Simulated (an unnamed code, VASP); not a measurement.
# Cross-check of CsPbCl3 between VASP and the unnamed code, part 2 of 2

Wanted: the spread between two codes on one cell, functional and k mesh. The cell is taken from a series of runs on this material, whose earlier steps may have relaxed, scaled, displaced or heated it; both programs get it as it stands.

VASP 6.6.1 and the unnamed code.

So far: The structure; VASP: relaxation of cell and atoms, PBEsol, pair 1.

### Step 3. The unnamed code: relaxation of cell and atoms, PBEsol, pair 1

Level of this step: the unnamed code beside VASP: Kohn-Sham DFT, plane waves, PBEsol (unnamed code).

The unnamed code runs on its PAW soft_1 files.

The same cell, functional and mesh now go to the unnamed code, which takes its cutoff from its data sets.

The input, input.yaml:

```yaml
crystal:
  lattice:
    - [7.7740775939, 0.0, 0.0]
    - [0.0, 7.7740775939, 0.0]
    - [0.0, 0.0, 5.696223979]
  atoms:
    - { symbol: Cs, position: [0.5, 0.0, 0.0] }
    - { symbol: Cs, position: [0.0, 0.5, 0.0] }
    - { symbol: Pb, position: [0.0, 0.0, 0.5] }
    - { symbol: Pb, position: [0.5, 0.5, 0.5] }
    - { symbol: Cl, position: [0.3135509447, 0.8135509447, 0.5] }
    - { symbol: Cl, position: [0.6864490553, 0.1864490553, 0.5] }
    - { symbol: Cl, position: [0.0, 0.0, 0.0] }
    - { symbol: Cl, position: [0.5, 0.5, 0.0] }
    - { symbol: Cl, position: [0.1864490553, 0.3135509447, 0.5] }
    - { symbol: Cl, position: [0.8135509447, 0.6864490553, 0.5] }
kpoints:
  mp_grid: { grid: [6, 6, 6] }
hamiltonian:
  xc: pbesol
  pseudopotentials: { kind: paw, paw: { folder: soft_1 }, xc_functional: pbe }
scf:
  occupations: { method: fixed }
output:
  forces: true
  stress: true
  eigenvalues: true
relax:
  adjacent_minimum: "off"
  f_tol: 0.001
  max_steps: 60
  cell: { stress_tol: 0.01 }
```

Command:

```console
$ dft run input.yaml --threads 4 --pin off --max-ram 10240MiB --backend cpu --events-out ev --progress --plain --runs-dir out
```

Numbers of over 12 decimals in the logs are rounded to 6 here.

Output:

```text
Engine: dft, aarch64-unknown-linux-gnu
Pseudopotentials: kind: paw
Pseudopotential: Cs, paw, valence charge 9, recommended cutoff 420 eV (normal), soft_1/Cs.paw
Pseudopotential: Pb, paw, valence charge 14, recommended cutoff 420 eV (normal), soft_1/Pb.paw
Pseudopotential: Cl, paw, valence charge 7, recommended cutoff 420 eV (normal), soft_1/Cl.paw
Functional definition: PBEsol
  exchange = pbesol_x
  correlation = pbesol_c
Crystal: 10 atoms, lattice volume = 344.259 Å³
Basis set: ecut = 420 eV, 6711 PW (Γ), exchange–correlation on 108×108×80 points (8 copies of the dense FFT grid, shifted against one another)
Bands: 54, of which v1, the nominal top of the filled ones, is band 44 counted from 1 (43 counted from 0)
Symmetry: 16 space group operations
Space group: P4/mbm (ITA 127), of the structure as read, at distance tolerance 7.0e-5 Å
k-points: 40 of 216
Non-local potential: Cs, projectors of the file, l = 0: 3, l = 1: 2, l = 2: 2, l = 3: 2
Non-local potential: Pb, projectors of the file, l = 0: 2, l = 1: 2, l = 2: 2, l = 3: 1
Non-local potential: Cl, projectors of the file, l = 0: 2, l = 1: 2, l = 2: 1
PAW form: soft (Blöchl's): semilocal exchange-correlation on the pseudo side does not see the compensation charge
PAW frozen core: Cs, regenerated for the run's functional, and the local potential with it (the file was generated under x = pbe(κ = 0.804, μ = 0.219515), c = pbe(β = 0.066725))
PAW frozen core: Pb, regenerated for the run's functional, and the local potential with it (the file was generated under x = pbe(κ = 0.804, μ = 0.219515), c = pbe(β = 0.066725))
PAW frozen core: Cl, regenerated for the run's functional, and the local potential with it (the file was generated under x = pbe(κ = 0.804, μ = 0.219515), c = pbe(β = 0.066725))
PAW one-centre angular grid: Cs, 194 points (default); XC on 64 Gauss nodes
PAW one-centre angular grid: Pb, 590 points (default); XC on 64 Gauss nodes
PAW one-centre angular grid: Cl, 110 points (default); XC on 64 Gauss nodes
Initial density: superposition of atomic densities (chi_scale 0.1, normalization cell, long waves kept (reshape's long-wave potential 0.00 eV rms))
Initial wavefunctions: pseudopotential atomic-orbital guess
Functional: x = pbesol(κ = 0.804, μ = 0.123457), c = pbesol(β = 0.046)
SCF iter   1: F=—  HF=-41068.557151 eV  |F-HF|=—  |Δ(HF+E_count)|=         —  Δρ=2.50e-2  dr2=5.11e0  ethr=3.10e-3  ⟨swp⟩=5.7  Hψ=8021  notcnv=0  defer=272
preconditioner: auto → Resta (q_TF=auto, 2.173 Å⁻¹)  ε∞=3.1  [insulator: Δε(μ)=1.813 eV  Ē_g=12.755 eV  n_scr=62 (ndim 8)  ℏωp=18.3 eV  f_vac=0.011  ε∞_Penn≈3.1]
SCF iter   2: F=—  HF=-41066.857641 eV  |F-HF|=—  |Δ(HF+E_count)|=    1.70e0  Δρ=1.15e-2  dr2=1.56e0  ethr=3.10e-3  ⟨swp⟩=3.4  Hψ=4024  notcnv=0  defer=286
SCF iter   3: F=—  HF=-41066.130936 eV  |F-HF|=—  |Δ(HF+E_count)|=   7.27e-1  Δρ=3.40e-3  dr2=9.92e-2  ethr=1.77e-3  ⟨swp⟩=4.2  Hψ=4519  notcnv=0  defer=300
SCF iter   4: F=—  HF=-41066.101873 eV  |F-HF|=—  |Δ(HF+E_count)|=   2.91e-2  Δρ=1.22e-3  dr2=6.75e-3  ethr=1.13e-4  ⟨swp⟩=3.4  Hψ=3756  notcnv=0  defer=316
SCF iter   5: F=—  HF=-41066.104416 eV  |F-HF|=—  |Δ(HF+E_count)|=   2.54e-3  Δρ=2.04e-4  dr2=1.63e-4  ethr=7.67e-6  ⟨swp⟩=3.5  Hψ=3246  notcnv=0  defer=319
SCF iter   6: F=—  HF=-41066.104647 eV  |F-HF|=—  |Δ(HF+E_count)|=   2.30e-4  Δρ=3.66e-5  dr2=6.16e-6  ethr=1.86e-7  ⟨swp⟩=2.0  Hψ=3709  notcnv=0  defer=319
SCF iter   7: F=—  HF=-41066.104918 eV  |F-HF|=—  |Δ(HF+E_count)|=   2.71e-4  Δρ=1.73e-5  dr2=1.51e-6  ethr=7.00e-9  ⟨swp⟩=2.0  Hψ=3373  notcnv=0  defer=303
SCF iter   8: F=-41066.104918 eV  HF=-41066.104918 eV  |F-HF|=7.50e-8  |Δ(HF+E_count)|=   2.34e-8  Δρ=3.01e-6  dr2=5.04e-8  ethr=1.14e-10  ⟨swp⟩=18.8  Hψ=16414  notcnv=0
SCF 1 converged in 8 iterations: F = -41066.104918 eV  dr2 = 5.04e-8
  greatest PAW one-centre occupation: 0.982 electrons in one spin orbital (limit 2), on the Pb atom at site 3 (counted from 0), in its partial waves of l = 2
relax step   1: F+E_penalty+E_count = -41066.10491771 eV  Δ(F+E_penalty+E_count) = +0.000e0 eV  max|allowed force component| = 1.046e-4 eV/Å  Δτ_max = 0.0000 Å  P = -0.005 GPa  Ω = 344.259 Å³  (8 SCF iters, dr2 threshold 1.00e-7 eV, accepted)
Initial density: handed on by an earlier stage of this run
Initial wavefunctions: pseudopotential atomic-orbital guess (no wavefunctions were taken with the density)
iter 1 solved again at ethr=1.74e-7 eV; its pass at ethr=3.10e-3 eV (dr2=1.53e-4 eV) is discarded
SCF iter   1: F=—  HF=-41066.104649 eV  |F-HF|=—  |Δ(HF+E_count)|=         —  Δρ=3.01e-6  dr2=4.91e-8  ethr=1.74e-7  ⟨swp⟩=4.0  Hψ=14930  notcnv=0  defer=319
eigensolver tolerance schedule: the retry pair's looser diagonalisation over-reported the residual by 3127.08 of it (diagonalisation noise at 0.21 of the residual, at the tolerance the schedule requests for it); recorded, not acted on — ethr = c·dr2/N_el stays at c = 1.0e-1
preconditioner: auto → Resta (q_TF=auto, 2.173 Å⁻¹)  ε∞=3.0  [insulator: Δε(μ)=2.080 eV  Ē_g=13.085 eV  n_scr=62 (ndim 8)  ℏωp=18.3 eV  f_vac=0.067  ε∞_Penn≈3.0]
SCF iter   2: F=—  HF=-41066.104918 eV  |F-HF|=—  |Δ(HF+E_count)|=   2.68e-4  Δρ=1.91e-6  dr2=2.34e-8  ethr=5.57e-11  ⟨swp⟩=3.2  Hψ=4861  notcnv=0  defer=310
SCF iter   3: F=—  HF=-41066.104918 eV  |F-HF|=—  |Δ(HF+E_count)|=   4.31e-8  Δρ=7.58e-7  dr2=2.10e-9  ethr=2.66e-11  ⟨swp⟩=2.0  Hψ=3545  notcnv=0  defer=310
SCF iter   4: F=—  HF=-41066.104918 eV  |F-HF|=—  |Δ(HF+E_count)|=   2.14e-9  Δρ=3.49e-7  dr2=3.13e-10  ethr=2.39e-12  ⟨swp⟩=2.0  Hψ=3586  notcnv=0  defer=310
SCF iter   5: F=—  HF=-41066.104918 eV  |F-HF|=—  |Δ(HF+E_count)|=   1.09e-9  Δρ=9.33e-8  dr2=3.28e-11  ethr=1.00e-12  ⟨swp⟩=2.0  Hψ=2714  notcnv=0  defer=310
SCF iter   6: F=-41066.104918 eV  HF=-41066.104918 eV  |F-HF|=0.00e0  |Δ(HF+E_count)|=  1.02e-10  Δρ=2.98e-8  dr2=3.60e-12  ethr=1.00e-12  ⟨swp⟩=20.4  Hψ=17484  notcnv=0
SCF 2 converged in 6 iterations: F = -41066.104918 eV  dr2 = 3.60e-12
  greatest PAW one-centre occupation: 0.982 electrons in one spin orbital (limit 2), on the Pb atom at site 2 (counted from 0), in its partial waves of l = 2
relax step   2: F+E_penalty+E_count = -41066.10491773 eV  Δ(F+E_penalty+E_count) = -1.893e-8 eV  max|allowed force component| = 1.004e-4 eV/Å  Δτ_max = 0.0000 Å  P = -0.005 GPa  Ω = 344.259 Å³  stress off target by 6.80e-3 GPa  SCF on the basis re-selected at this cell (its energy is not comparable with the rows above)  (6 SCF iters)
basis re-selected at this cell: Δ(F+E_penalty+E_count) = -1.893e-8 eV, ΔP = -0.000 GPa vs the last step (what re-selecting the basis moved, of the pressure what is left beyond the Pulay correction that the steps carried, after the strain that the cell walked since its last selection, with what the two solves' SCF thresholds leave and, on support functions, any second-order correction that the steps lacked; it is no m [...]
SCF converged after 6 iterations
Free energy (F): -41066.104918 eV
Harris-Foulkes:  -41066.104918 eV  (|F-HF|=0.00e0)
Internal energy: -41066.104918 eV  (E = F + TS)
E sigma→0 (E₀):  -41066.104918 eV
Fermi energy:    3.809303 eV
--- Per-component energies (eV) ---
  E_band       = -457.849580
  E_kinetic    = 1785.623855
  E_local      = -5038.268156  (includes V_loc(G=0)·N_el)
  E_nonlocal   = 851.966660
  E_hartree    = 1878.375359
  E_xc         = -1405.434441
  E_vxc        = -1249.830867  (∫ρ·V_xc dr)
  E_paw        = -34282.598432  (= ΣΔE_a)
  E_vpaw       = -564.092466  (= ΣTr[D̂ρ^β])
  E_aug_tail   = 0.000647  (compensation charges beyond the density's cutoff)
  E_ewald      = -4856.653670
  E_core_change = 0.883262  (= ΣΔE_core)
  E_smearing   = -0.000000  (= −TS)
  E_closure    = -0.000000  (closes the sum)
  Σ components = -41066.104918   (vs F -41066.104918, Δ=0.00e0)
--- Forces (eV/Å), atoms counted from 1 ---
  atom   1  Cs     0.00000000     0.00000000     0.00000000
  atom   2  Cs     0.00000000     0.00000000     0.00000000
  atom   3  Pb     0.00000000     0.00000000     0.00000000
  atom   4  Pb     0.00000000    -0.00000000     0.00000000
  atom   5  Cl    -0.00010041    -0.00010041     0.00000000
  atom   6  Cl     0.00010041     0.00010041     0.00000000
  atom   7  Cl     0.00000000     0.00000000     0.00000000
  atom   8  Cl     0.00000000    -0.00000000     0.00000000
  atom   9  Cl     0.00010041    -0.00010041     0.00000000
  atom  10  Cl    -0.00010041     0.00010041     0.00000000
  max |Σ_I F_I| component: 3.47e-18 eV/Å
--- Stress (GPa, compression-positive) ---
       -0.004322       0.000000       0.000000
        0.000000      -0.004322       0.000000
        0.000000       0.000000      -0.006803
  P = ⅓ Tr σ = -0.0051 GPa (-0.051 kbar)
--- Band table (eV; the first three rows and the last of 40) ---
  k-point 0: bands = [... 40 lower, 1.7821, 1.7821, 1.8403, 3.0999, 6.6483, 6.6483, 7.6785, 8.4564, ... 6 higher]
  k-point 1: bands = [... 40 lower, 1.7584, 1.7584, 1.9656, 3.1692, 6.5094, 6.5094, 7.8565, 8.0525, ... 6 higher]
  k-point 2: bands = [... 40 lower, 1.8200, 1.8200, 2.1907, 3.4477, 6.2378, 6.2378, 6.7346, 7.4926, ... 6 higher]
  k-point 39: bands = [... 40 lower, 1.8586, 1.8586, 3.0600, 3.0600, 6.3937, 6.3937, 6.5297, 6.5297, ... 6 higher]
--- Relaxed structure (1 steps of the walk, 1 accepted, 1 SCFs on fresh bases) ---
  F+E_penalty+E_count = -41066.10491773 eV   max|allowed force component| = 1.004e-4 eV/Å   (the final SCF, on the basis selected at the relaxed cell)
  cell:  # Å, volume = 344.2586 Å³
    - [7.7740775939, 0.0, 0.0]
    - [0.0, 7.7740775939, 0.0]
    - [0.0, 0.0, 5.696223979]
  atoms:
    - { symbol: Cs, position: [0.5, 0.0, 0.0] }
    - { symbol: Cs, position: [0.0, 0.5, 0.0] }
    - { symbol: Pb, position: [0.0, 0.0, 0.5] }
    - { symbol: Pb, position: [0.5, 0.5, 0.5] }
    - { symbol: Cl, position: [0.3135509447, 0.813551, 0.5] }
    - { symbol: Cl, position: [0.686449, 0.186449, 0.5] }
    - { symbol: Cl, position: [0.0, 0.0, 0.0] }
    - { symbol: Cl, position: [0.5, 0.5, 0.0] }
    - { symbol: Cl, position: [0.186449, 0.3135509447, 0.5] }
    - { symbol: Cl, position: [0.813551, 0.686449, 0.5] }
```

Run time: 32 s. Hardware: 4 threads of Arm Neoverse V1, shared host; peak memory 1.1 GiB.

### Step 4. Comparison

Known differences besides the potentials themselves: fixed occupations in the unnamed code, narrow Gaussian smearing in VASP; the cutoff is 420 eV in the unnamed code and 500 eV in VASP; the unnamed code makes its cores anew for this functional, VASP keeps those of its PBE data sets; the unnamed code adds a Pulay correction to the stress that steers its cell, VASP none. Total energies have different zeros and are not compared.

Both answers:

| quantity | unnamed code | VASP | difference |
| --- | --- | --- | --- |
| volume (Å³) | 344.26 | 343.86 | +0.12 % |
| edge a after relaxation, in the typed setting (Å) | 7.774 | 7.771 | +0.05 % |
| edge c after relaxation, in the typed setting (Å) | 5.696 | 5.695 | +0.03 % |

### Step 5. VASP: relaxation of cell and atoms, PBEsol, pair 2

The relaxed volume is the usual yardstick between codes: in a stiff, nearly cubic crystal its relative difference is about their pressure difference at one cell divided by the bulk modulus.

The input, INCAR:

```
SYSTEM = CsPbCl3
PREC = Accurate
ENCUT = 500
EDIFF = 1E-07
NELM = 120
ISMEAR = 0
SIGMA = 0.01
LREAL = .FALSE.
ALGO = Normal
GGA = PS
NBANDS = 54
LORBIT = 11
LWAVE = .FALSE.
LCHARG = .FALSE.
ISIF = 3
IBRION = 2
NSW = 80
EDIFFG = -0.005
LASPH = .TRUE.
GGA_COMPAT = .FALSE.
NELMIN = 4
EFERMI = MIDGAP
KPAR = 2
```

The input, POSCAR:

```
CsPbCl3
1.0
   -3.9088550000      5.5338280000      3.9975370000
    3.9088550000     -5.5338280000      3.9975370000
    3.9088550000      5.5338280000     -3.9975370000
Cs Pb Cl
2 2 6
Direct
    0.7384446348      0.9884446348      0.7500000000
    0.2615553652      0.0115553652      0.2500000000
    0.0000000000      0.5000000000      0.5000000000
    0.5000000000      0.5000000000      0.0000000000
    0.8310521579      0.5810521579      0.2500000000
    0.1689478421      0.4189478421      0.7500000000
    0.7045214174      0.9999999986      0.2045212909
    0.2954785826      0.0000000014      0.7954787091
    0.2954787077      0.5000001265      0.2954787091
    0.7045214174      0.5000001265      0.7045214188
```

The input, KPOINTS:

```
Automatic mesh
0
Gamma
6 6 6
0 0 0
```

The projector-augmented-wave data sets are Cs_sv, Pb_d and Cl (PBE family, release 64).

Command:

```console
$ mpirun -np 2 vasp_std
```

Output:

```text
[banner, memory and clock lines left out]
running    2 mpi-ranks, on    1 nodes
[...]
[... a notice as in an earlier step ...]

 LDA part: xc-table for (Slater+PW92), standard interpolation
 POSCAR, INCAR and KPOINTS ok, starting setup
[...]
entering main loop
       N       E                     dE             d eps       ncg     rms          rms(c)
DAV:   1     0.859821083364E+03    0.85982E+03   -0.37589E+04  5016   0.144E+03
DAV:   2     0.961474650338E+02   -0.76367E+03   -0.73201E+03  5762   0.348E+02
DAV:   3    -0.327424367530E+02   -0.12889E+03   -0.12725E+03  6512   0.164E+02
DAV:   4    -0.381878219336E+02   -0.54454E+01   -0.54272E+01  6456   0.405E+01
[...]
DAV:  12    -0.369023580637E+02   -0.27188E-04   -0.78571E-05  7878   0.487E-02    0.866E-03
DAV:  13    -0.369023623267E+02   -0.42630E-05   -0.12052E-05  5986   0.131E-02    0.367E-03
DAV:  14    -0.369023623008E+02    0.25850E-07   -0.63585E-07  5698   0.438E-03
   1 F= -.36902362E+02 E0= -.36902362E+02  d E =-.369024E+02
[...]
N       E                     dE             d eps       ncg     rms          rms(c)
DAV:   1    -0.369032247615E+02   -0.86243E-03   -0.22167E-02  6946   0.110E+00    0.162E-01
DAV:   2    -0.369025124488E+02    0.71231E-03   -0.15457E-03  6878   0.273E-01    0.536E-02
DAV:   3    -0.369024038354E+02    0.10861E-03   -0.40245E-04  6800   0.143E-01    0.253E-02
DAV:   4    -0.369024053754E+02   -0.15400E-05   -0.16170E-05  7726   0.242E-02    0.134E-02
DAV:   5    -0.369024082764E+02   -0.29010E-05   -0.34775E-06  6664   0.124E-02    0.411E-03
DAV:   6    -0.369024095951E+02   -0.13187E-05   -0.36467E-07  4914   0.343E-03    0.693E-04
DAV:   7    -0.369024097249E+02   -0.12978E-06   -0.33784E-08  3352   0.149E-03    0.269E-04
DAV:   8    -0.369024096413E+02    0.83558E-07   -0.14429E-08  3306   0.104E-03
   2 F= -.36902410E+02 E0= -.36902410E+02  d E =-.473405E-04
 trial-energy change:   -0.000047  1 .order   -0.000050   -0.000085   -0.000016
 step:   1.3494(harm=  1.2306)  dis= 0.00023  next Energy=   -36.902412 (dE=-0.500E-04)
 reached required accuracy - stopping structural energy minimisation
```

From OUTCAR (step 5):

```text
  Total       -0.0220706     -0.0146395      0.0027890      0.0000000      0.0000000      0.0000000
  in kB       -0.1023450     -0.0678855      0.0129330      0.0000000      0.0000000      0.0000000
  external PRESSURE =      -0.0524325 kB  Pullay stress =       0.0000000 kB

 POSITION                                       TOTAL-FORCE (eV/Angst)
 -----------------------------------------------------------------------------------
      3.90731      2.76586      3.90401         0.000000      0.000000      0.001412
     -0.00000      2.76586      0.09232        -0.000000      0.000000     -0.001412
      0.00000      5.53171      3.99633         0.000000      0.000000     -0.000000
      0.00000      0.00000      3.99633         0.000000      0.000000     -0.000000
      0.00000      2.76586      4.64402        -0.000000      0.000000     -0.001442
      3.90731      2.76586     -0.64769         0.000000      0.000000      0.001442
      1.95365     -0.50298      5.99449        -0.000000      0.002840     -0.000000
      1.95366      6.03470     -1.99817         0.000000     -0.002840     -0.000000
      1.95366      0.50298      1.99817         0.000000     -0.002840     -0.000000
      1.95366      5.02873      1.99817        -0.000000      0.002840     -0.000000
 -----------------------------------------------------------------------------------
    total drift:                               -0.001093      0.000000     -0.001099

  FREE ENERGIE OF THE ION-ELECTRON SYSTEM (eV)
  ---------------------------------------------------
  free  energy   TOTEN  =       -36.9024096413 eV

  energy  without entropy=      -36.9024096413  energy(sigma->0) =      -36.90240964

[... 1 part as in an earlier step ...]

[... 3 further parts left out ...]
[key lines of the parts left out:]
E-fermi :   2.4772
```

The run keeps the 8 symmetry operations of its start, so it cannot find a distortion of lower symmetry.

### Step 6. The unnamed code: relaxation of cell and atoms, PBEsol, pair 2

The same cell, functional and mesh now go to the unnamed code, which takes its cutoff from its data sets.

The cell is taken from a series of runs on this material, whose earlier steps may have relaxed, scaled, displaced or heated it; both programs get it as it stands.

input.yaml, the sections that differ from step 3:

```yaml
crystal:
  lattice:
    - [-3.9088553774, 5.5338275763, 3.9975372757]
    - [3.9088553774, -5.5338275763, 3.9975372757]
    - [3.9088553774, 5.5338275763, -3.9975372757]
  atoms:
    - { symbol: Cs, position: [0.7384446459, 0.9884446459, 0.75] }
    - { symbol: Cs, position: [0.2615553541, 0.0115553541, 0.25] }
    - { symbol: Pb, position: [0.0, 0.5, 0.5] }
    - { symbol: Pb, position: [0.5, 0.5, 0.0] }
    - { symbol: Cl, position: [0.8310521467, 0.5810521467, 0.25] }
    - { symbol: Cl, position: [0.1689478533, 0.4189478533, 0.75] }
    - { symbol: Cl, position: [0.7045213537, 0.0, 0.2045213537] }
    - { symbol: Cl, position: [0.2954786463, 0.0, 0.7954786463] }
    - { symbol: Cl, position: [0.2954786463, 0.5, 0.2954786463] }
    - { symbol: Cl, position: [0.7045213537, 0.5, 0.7045213537] }
# kpoints, hamiltonian, scf, output, relax: as in step 3
```

Command:

```console
$ dft run input.yaml --threads 4 --pin off --max-ram 10240MiB --backend cpu --events-out ev --progress --plain --runs-dir out
```

Output:

```text
[...]
Crystal: 10 atoms, lattice volume = 345.882 Å³
Basis set: ecut = 420 eV, 6759 PW (Γ), exchange–correlation on 108×108×108 points (8 copies of the dense FFT grid, shifted against one another)
Bands: 54, of which v1, the nominal top of the filled ones, is band 44 counted from 1 (43 counted from 0)
Symmetry: 8 space group operations
[...]
k-points: 46 of 216
[...]
- { symbol: Pb, position: [0.0, 0.5, 0.5] }
    - { symbol: Pb, position: [0.500000, 0.500000, 0.0] }
    - { symbol: Cl, position: [0.831052, 0.581052, 0.250000] }
    - { symbol: Cl, position: [0.168948, 0.418948, 0.75] }
    - { symbol: Cl, position: [0.704521, 5.551115123125783e-17, 0.204521] }
    - { symbol: Cl, position: [0.295479, 0.0, 0.795479] }
    - { symbol: Cl, position: [0.295479, 0.5, 0.2954786463] }
    - { symbol: Cl, position: [0.704521, 0.5, 0.7045213537] }
[key lines of the parts left out:]
SCF converged after 6 iterations
Free energy (F): -41066.104763 eV
Fermi energy:    3.741566 eV
P = ⅓ Tr σ = -0.0014 GPa (-0.014 kbar)
```

The job ended after 38 s (4 threads of Arm Neoverse V1, shared host; peak memory 1.2 GiB).

### Step 7. Differences

The two programs side by side:

| quantity | unnamed code | VASP | difference |
| --- | --- | --- | --- |
| volume (Å³) | 345.88 | 345.51 | +0.11 % |
| edge a after relaxation, in the typed setting (Å) | 7.867 | 7.864 | +0.04 % |

### Step 8. Summary of results

```json
{
 "difference in volume (relaxation of cell and atoms, PBEsol, pair 1)": "0.12 %",
 "difference in volume (relaxation of cell and atoms, PBEsol, pair 2)": "0.11 %"
}
```

What this shows: The difference in volume is 0.12 % (relaxation of cell and atoms, PBEsol, pair 1), within the 1.2 % picked in this series as the mark of a large difference, as far as the stopping tolerances let one tell. 2 further pairs of this series are not shown here. Such differences can come from data sets, numerical settings and the points named under the comparisons, not from the functional's error against experiment.

[Lines on the potential files, build, host, timing and source positions are cut from VASP's logs without a mark.]

[Logs are printed without paths, hosts, clocks, repeated set-up lines and the standing remarks that a program may print on its own settings, such as how far it seeks lower states.]

[Hosts, paths, dates, database ids (printed as entryN), source tags and the programs' standing remarks are cut or masked in the printed files.]

[VASP runs that did not converge can be left out without a line of their own.]
